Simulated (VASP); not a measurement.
# InBi (F-43m) in VASP: notebook

Runs on InBi. Level: PBEsol. Tasks: relaxation of the atoms.

Everything below comes from runs of VASP 6.6.1. Logs are shortened: lines on timing, memory, paths and dates and some standing lists are left out, and cuts for length are marked.

### 1 The cell of the first run

It takes space group F-43m (No. 216, cubic). The conventional cell has a = 6.282 Å, b = 6.282 Å, c = 6.282 Å, α = 90.00°, β = 90.00°, γ = 90.00°. In (site symmetry -43m) has 4 Bi at 2.72 Å within 3.6 Å. Within 3.6 Å of Bi (site symmetry -43m) lie 4 In at 2.72 Å.

### 2 Relaxation of the atoms, PBEsol

INCAR reads:

```
PREC     = Accurate       # precision mode
ENCUT    = 520            # plane-wave cutoff, eV
EDIFF    = 1E-7           # SCF threshold, eV
ISMEAR   = -1             # smearing method
SIGMA    = 0.05           # smearing width, eV
LREAL    = F              # projectors in reciprocal space
LASPH    = T              # aspherical terms in the spheres
NELM     = 100            # most SCF steps
ALGO     = Normal         # electronic algorithm
ISIF     = 2              # what is computed and relaxed
LWAVE    = F              # write WAVECAR
LCHARG   = F              # write CHGCAR
GGA      = PS             # functional
IBRION   = 2              # ionic algorithm
NSW      = 50             # ionic steps
EDIFFG   = -0.01          # ionic threshold
```

KPOINTS reads:

```
Automatic mesh
0
Gamma
  9 9 9
```

POSCAR reads:

```
InBi
1.0
    0.0000000000      3.1409987276      3.1409987276
    3.1409987276      0.0000000000      3.1409987276
    3.1409987276      3.1409987276      0.0000000000
In Bi
1 1
Direct
    0.0000000000      0.0000000000      0.0000000000
    0.7500000000      0.7500000000      0.7500000000
```

Potentials or basis: VASP PAW PBE potentials, release 64 (In_d, Bi_d).

The run is started by

```console
$ cat potpaw_PBE.64/In_d/POTCAR potpaw_PBE.64/Bi_d/POTCAR > POTCAR
$ mpirun -np 1 vasp_std > vasp.out
```

OUTCAR:

```text
PREC = Accurate
   ENCUT = 520
   EDIFF = 1E-7
   ISMEAR = -1
   LREAL = F
   LASPH = T
   NELM = 100
   ISIF = 2
   GGA = PS
   IBRION = 2
   NSW = 50
   EDIFFG = -0.01

 ion  position               nearest neighbor table
   1  0.000  0.000  0.000-   2 2.72   2 2.72   2 2.72   2 2.72
   2  0.750  0.750  0.750-   1 2.72   1 2.72   1 2.72   1 2.72

  LATTYP: Found a face centered cubic cell.
 ALAT       =     6.2819974552

  Lattice vectors:

 A1 = (   0.0000000000,   3.1409987276,   3.1409987276)
 A2 = (   3.1409987276,   0.0000000000,   3.1409987276)
 A3 = (   3.1409987276,   3.1409987276,   0.0000000000)

Analysis of symmetry for initial positions (statically):
=====================================================================
 Subroutine PRICEL returns:
 Original cell was already a primitive cell.

 Routine SETGRP: Setting up the symmetry group for a
 face centered cubic supercell.

 Subroutine GETGRP returns: Found 24 space group operations
 (whereof 24 operations were pure point group operations)
 out of a pool of 48 trial point group operations.

The static configuration has the point symmetry T_d .

Analysis of symmetry for dynamics (positions and initial velocities):
=====================================================================
 Subroutine PRICEL returns:
 Original cell was already a primitive cell.

 Routine SETGRP: Setting up the symmetry group for a
 face centered cubic supercell.

 Subroutine GETGRP returns: Found 24 space group operations
 (whereof 24 operations were pure point group operations)
 out of a pool of 48 trial point group operations.

The dynamic configuration has the point symmetry T_d .

 Subroutine INISYM returns: Found 24 space group operations
 (whereof 24 operations are pure point group operations),
 and found     1 'primitive' translations

----------------------------------------------------------------------------------------

                                     Primitive cell

  volume of cell :      61.9774

  direct lattice vectors                    reciprocal lattice vectors
     0.000000000  3.140998728  3.140998728    -0.159185037  0.159185037  0.159185037
     3.140998728  0.000000000  3.140998728     0.159185037 -0.159185037  0.159185037
     3.140998728  3.140998728  0.000000000     0.159185037  0.159185037 -0.159185037

  length of vectors
     4.442043000  4.442043000  4.442043000     0.275716573  0.275716573  0.275716573

  position of ions in fractional coordinates (direct lattice)
     0.000000000  0.000000000  0.000000000
     0.750000000  0.750000000  0.750000000

  ion indices of the primitive-cell ions
   primitive index   ion index
                 1           1
                 2           2

----------------------------------------------------------------------------------------

 KPOINTS: Automatic mesh

Automatic generation of k-mesh.
 Grid dimensions read from file:
 generate k-points for:    9    9    9

 Generating k-lattice:

  Cartesian coordinates                     Fractional coordinates (reciprocal lattice)
    -0.017687226  0.017687226  0.017687226     0.111111111  0.000000000  0.000000000
     0.017687226 -0.017687226  0.017687226     0.000000000  0.111111111  0.000000000
     0.017687226  0.017687226 -0.017687226     0.000000000  0.000000000  0.111111111

  Length of vectors
     0.030635175  0.030635175  0.030635175

  Shift w.r.t. Gamma in fractional coordinates (k-lattice)
     0.000000000  0.000000000  0.000000000

 Subroutine IBZKPT returns following result:
 ===========================================

 Found     35 irreducible k-points:

 Following reciprocal coordinates:
            Coordinates               Weight
  0.000000  0.000000  0.000000      1.000000
  0.111111  0.000000  0.000000      8.000000
  0.222222  0.000000  0.000000      8.000000
  0.333333  0.000000  0.000000      8.000000
  0.444444  0.000000  0.000000      8.000000
  0.111111  0.111111  0.000000      6.000000
[... 16 lines left out ...]
 -0.333333  0.333333  0.000000     12.000000
  0.444444  0.444444  0.000000      6.000000
 [... further k-points ...]
   k-points           NKPTS =     35   k-points in BZ     NKDIM =     35   number of bands    NBANDS=     18
   number of dos      NEDOS =    301   number of ions     NIONS =      2
   total plane-waves  NPLWV =  46656
   dimension x,y,z NGX =    36 NGY =   36 NGZ =   36
   dimension x,y,z NGXF=    72 NGYF=   72 NGZF=   72
   ions per type =               1   1
   NGX,Y,Z   is equivalent  to a cutoff of  13.47, 13.47, 13.47 a.u.
   NGXF,Y,Z  is equivalent  to a cutoff of  26.95, 26.95, 26.95 a.u.
 SYSTEM =  unknown system
   PREC   = accura    normal or accurate (medium, high low for compatibility)
   ISTART =      0    job   : 0-new  1-cont  2-samecut
   ICHARG =      2    charge: 1-file 2-atom 10-const
   ISPIN  =      1    spin polarized calculation?
   LNONCOLLINEAR =      F non collinear calculations
   LSORBIT =      F    spin-orbit coupling
   LASPH  =      T    aspherical Exc in radial PAW
   ENCUT  =  520.0 eV  38.22 Ry    6.18 a.u.   8.26  8.26  8.26*2*pi/ulx,y,z
   NELM   =    100;   NELMIN=  2; NELMDL= -5     # of ELM steps
   EDIFF  = 0.1E-06   stopping-criterion for ELM
   LREAL  =      F    real-space projection
   EDIFFG = -.1E-01   stopping-criterion for IOM
   NSW    =     50    number of steps for IOM
   IBRION =      2    ionic relax: 0-MD 1-quasi-New 2-CG
   NFREE  =      1    steps in history (QN), initial steepest desc. (CG)
   ISIF   =      2    stress and relaxation
   ISYM   =      2    0-nonsym 1-usesym 2-fastsym
   POTIM  = 0.5000    time-step for ionic-motion
   TEBEG  =    0.0;   TEEND  =   0.0 temperature during run
   PSTRESS=    0.0 pullay stress
   NELECT =      28.0000    total number of electrons
   NUPDOWN=      -1.0000    fix difference up-down
   EMIN   =  10.00;   EMAX   =-10.00  energy-range for DOS
   EFERMI =   0.00;   METHOD = LEGACY
   ISMEAR =    -1;   SIGMA  =   0.05  broadening in eV -4-tet -1-fermi 0-gaus
   EFERMI_NEDOS =   21; number of points for ismear=-14 and -15
   IALGO  =     38    algorithm
   IMIX   =      4    mixing-type and parameters
     AMIX     =   0.40;   BMIX     =  1.00
     AMIX_MAG =   1.60;   BMIX_MAG =  1.00
  volume/ion in A,a.u.               =      30.99       209.12
  Fermi-wavevector in a.u.,A,eV,Ry     =   1.256174  2.373824 21.469623  1.577973
  Thomas-Fermi vector in A             =   2.389895
   LORBIT       =      0    0 simple, 1 ext, 2 COOP (PROOUT), +10 PAW based schemes
   GGA     = PS    functional components
   LHFCALC =     F    Hartree Fock is set to
   AEXX    =    0.0000 exact exchange contribution
   IVDW    =     0    specifies the selected vdW correction
   LEPSILON=     F    determine dielectric tensor
   LRPA    =     F    only Hartree local field effects (RPA)
 conjugate gradient relaxation of ions
 non-spin polarized calculation
  energy-cutoff  :      520.00
  volume of cell :       61.98
 maximum number of plane-waves:      1691
 NGX is ok and might be reduce to    36
   NGX = 17   NGY = 17   NGZ = 17

 number of electron      28.0000000 magnetization

 Free energy of the ion-electron system (eV)
  ---------------------------------------------------
  ext. energy  EPLUGINS =         0.00000000
  ---------------------------------------------------
  free energy    TOTEN  =        -6.75981114 eV

  energy without entropy =       -6.75862105  energy(sigma->0) =       -6.75921609

 E-fermi :   6.8103     XC(G=0):  -9.6581

 val. band max:        6.6200551362   @ k =   0.1111   0.0000   0.0000
 cond. band min:       6.8542500631   @ k =   0.0000   0.0000   0.0000
 fundamental gap:      0.2341949269
 Fermi energy:         6.8102771547

 k-point     1 :       0.0000    0.0000    0.0000
  band No.  band energies     occupation
      1     -16.0514      2.00000
      2     -16.0514      2.00000
      3     -16.0514      2.00000
      4     -15.9914      2.00000
      5     -15.9914      2.00000
      6      -8.3215      2.00000
[... 10 lines left out ...]
     17       9.6776      0.00000
     18       9.6776      0.00000

 k-point     2 :       0.1111    0.0000    0.0000
  band No.  band energies     occupation
      1     -16.0514      2.00000
      2     -16.0508      2.00000
      3     -16.0508      2.00000
      4     -15.9908      2.00000
      5     -15.9908      2.00000
      6      -8.3443      2.00000
[... 10 lines left out ...]
     17       9.9694      0.00000
     18       9.9931      0.00000

 k-point     3 :       0.2222    0.0000    0.0000
  band No.  band energies     occupation
      1     -16.0517      2.00000
      2     -16.0496      2.00000
      3     -16.0496      2.00000
      4     -15.9891      2.00000
      5     -15.9891      2.00000
      6      -8.3969      2.00000
[... 10 lines left out ...]
     17      10.4543      0.00000
     18      11.2556      0.00000

 k-point     4 :       0.3333    0.0000    0.0000
  band No.  band energies     occupation
      1     -16.0520      2.00000
      2     -16.0481      2.00000
      3     -16.0481      2.00000
      4     -15.9873      2.00000
      5     -15.9873      2.00000
      6      -8.4499      2.00000
[... 375 lines left out ...]
      4     -15.9910      2.00000
      5     -15.9790      2.00000
      6      -8.5315      2.00000
[... 10 lines left out ...]
     17      12.8838      0.00000
     18      13.6452      0.00000

 k-point    23 :      -0.3333    0.3333    0.0000
  band No.  band energies     occupation
      1     -16.0539      2.00000
      2     -16.0460      2.00000
      3     -16.0439      2.00000
      4     -15.9884      2.00000
      5     -15.9815      2.00000
      6      -8.5235      2.00000
[... 10 lines left out ...]
     17      12.3640      0.00000
     18      12.8277      0.00000

 k-point    24 :       0.4444    0.4444    0.0000
  band No.  band energies     occupation
      1     -16.0613      2.00000
      2     -16.0407      2.00000
      3     -16.0407      2.00000
      4     -15.9942      2.00000
      5     -15.9762      2.00000
      6      -8.5387      2.00000
[... 10 lines left out ...]
     17      15.2828      0.00000
     18      15.2842      0.00000

 [... further k-points ...]

------------------------ aborting loop because EDIFF is reached ----------------------------------------

  FORCE on cell =-STRESS in cart. coord.  units (eV):
  Direction    XX          YY          ZZ          XY          YZ          ZX
  --------------------------------------------------------------------------------------
  -------------------------------------------------------------------------------------
  Total        4.5428574      4.5428574      4.5428574      0.0000000      0.0000000     -0.0000000
  in kB      117.4373962    117.4373962    117.4373962      0.0000000      0.0000000     -0.0000000
  external PRESSURE =     117.4373962 kB  Pullay stress =       0.0000000 kB

 VOLUME and BASIS-vectors are now :
 -----------------------------------------------------------------------------
  energy-cutoff  :      520.00
  volume of cell :       61.98
      direct lattice vectors                 reciprocal lattice vectors
     0.000000000  3.140998728  3.140998728    -0.159185037  0.159185037  0.159185037
     3.140998728  0.000000000  3.140998728     0.159185037 -0.159185037  0.159185037
     3.140998728  3.140998728  0.000000000     0.159185037  0.159185037 -0.159185037

 POSITION                                       TOTAL-FORCE (eV/Angst)
 -----------------------------------------------------------------------------------
      0.00000      0.00000      0.00000        -0.000000     -0.000000     -0.000000
      4.71150      4.71150      4.71150         0.000000      0.000000      0.000000
 -----------------------------------------------------------------------------------
    total drift:                               -0.000000     -0.000000     -0.000000

  FREE ENERGIE OF THE ION-ELECTRON SYSTEM (eV)
  ---------------------------------------------------
  free  energy   TOTEN  =        -6.7598111366 eV

  energy  without entropy=       -6.7586210491  energy(sigma->0) =       -6.75921609

 reached required accuracy - stopping structural energy minimisation
```

Wall time 70 s (1 thread of Intel Xeon 8259CL, shared host); peak memory 0.22 GiB.

Results:

| Item | Value |
| --- | --- |
| Free energy | -6.7598 eV |
| Pressure after relaxing | 11.7 GPa |
| Band gap on the k mesh | zero (filled and empty bands touch) |

Final structure:
```
In Bi
1.0
     0.00000    3.14100    3.14100
     3.14100    0.00000    3.14100
     3.14100    3.14100    0.00000
In Bi
1 1
Direct
  0.00000 0.00000 0.00000
  0.75000 0.75000 0.75000
```

Levels at points of the mesh, in eV from the Fermi level:
| k point | band 10 | band 11 | band 12 | band 13 | band 14 | band 15 | band 16 | band 17 | band 18 |
| --- | --- | --- | --- | --- | --- | --- | --- | --- | --- |
| (0.00, 0.00, 0.00) | -15.01 | -12.95 | -0.93 | 0.04 | 0.04 | 0.04 | 2.87 | 2.87 | 2.87 |

Caveat: the relaxation stopped at its first step, so nothing moved; the PAW data sets were made with another functional, which shifts forces and pressure a little; spin-orbit coupling is left out, which moves the levels of the heavy elements.

### 3 Relaxation of the atoms, PBEsol

This run uses another cell than the first one, of 34.86 Å³/atom.

INCAR reads:

```
ALGO     = Normal         # electronic algorithm
EDIFF    = 1E-6           # SCF threshold, eV
EDIFFG   = -0.01          # ionic threshold
ENCUT    = 520            # plane-wave cutoff, eV
GGA      = PS             # functional
IBRION   = 2              # ionic algorithm
ISIF     = 2              # what is computed and relaxed
ISMEAR   = -1             # smearing method
LASPH    = T              # aspherical terms in the spheres
LCHARG   = F              # write CHGCAR
LREAL    = F              # projectors in reciprocal space
LWAVE    = F              # write WAVECAR
NELM     = 60             # most SCF steps
NSW      = 50             # ionic steps
PREC     = Accurate       # precision mode
SIGMA    = 0.05           # smearing width, eV
```

KPOINTS reads:

```
k-points
0
Gamma
  9 9 9
```

POSCAR reads:

```
InBi
1.0
    0.0000000000      3.2667703207      3.2667703207
    3.2667703207      0.0000000000      3.2667703207
    3.2667703207      3.2667703207      0.0000000000
In Bi
1 1
Direct
    0.0000000000      0.0000000000      0.0000000000
    0.7500000000      0.7500000000      0.7500000000
```

Potentials or basis: VASP PAW PBE potentials, release 64 (In_d, Bi_d).

The run is started by

```console
$ cat potpaw_PBE.64/In_d/POTCAR potpaw_PBE.64/Bi_d/POTCAR > POTCAR
$ mpirun -np 1 vasp_std > vasp.out
```

Wall time 66 s (1 thread of Intel Xeon 8259CL, shared host); peak memory 0.23 GiB.

It converged, with:

| Property | Result |
| --- | --- |
| Free energy | -7.1161 eV |
| Pressure after relaxing | 3.7 GPa |
| Band gap on the k mesh | zero (bands 14 and 15 overlap by 0.11 eV) |

Final structure:
```yaml
crystal:
  lattice:
    - [0.00000, 3.26677, 3.26677]
    - [3.26677, 0.00000, 3.26677]
    - [3.26677, 3.26677, 0.00000]
  atoms:
    - { symbol: In, position: [0.00000, 0.00000, 0.00000] }
    - { symbol: Bi, position: [0.75000, 0.75000, 0.75000] }
```

Levels at points of the mesh, in eV from the Fermi level:
```tsv
k point	band 12	band 13	band 14	band 15	band 16	band 17
(0.00, 0.00, 0.00)	-1.43	0.10	0.10	0.10	2.94	2.94
```

Caveat: the relaxation stopped at its first step, so nothing moved; the PAW data sets were made with another functional, which shifts forces and pressure a little; spin-orbit coupling is left out, which moves the levels of the heavy elements.

The gap in the log of VASP goes by the Fermi energy; the results here count the filled bands.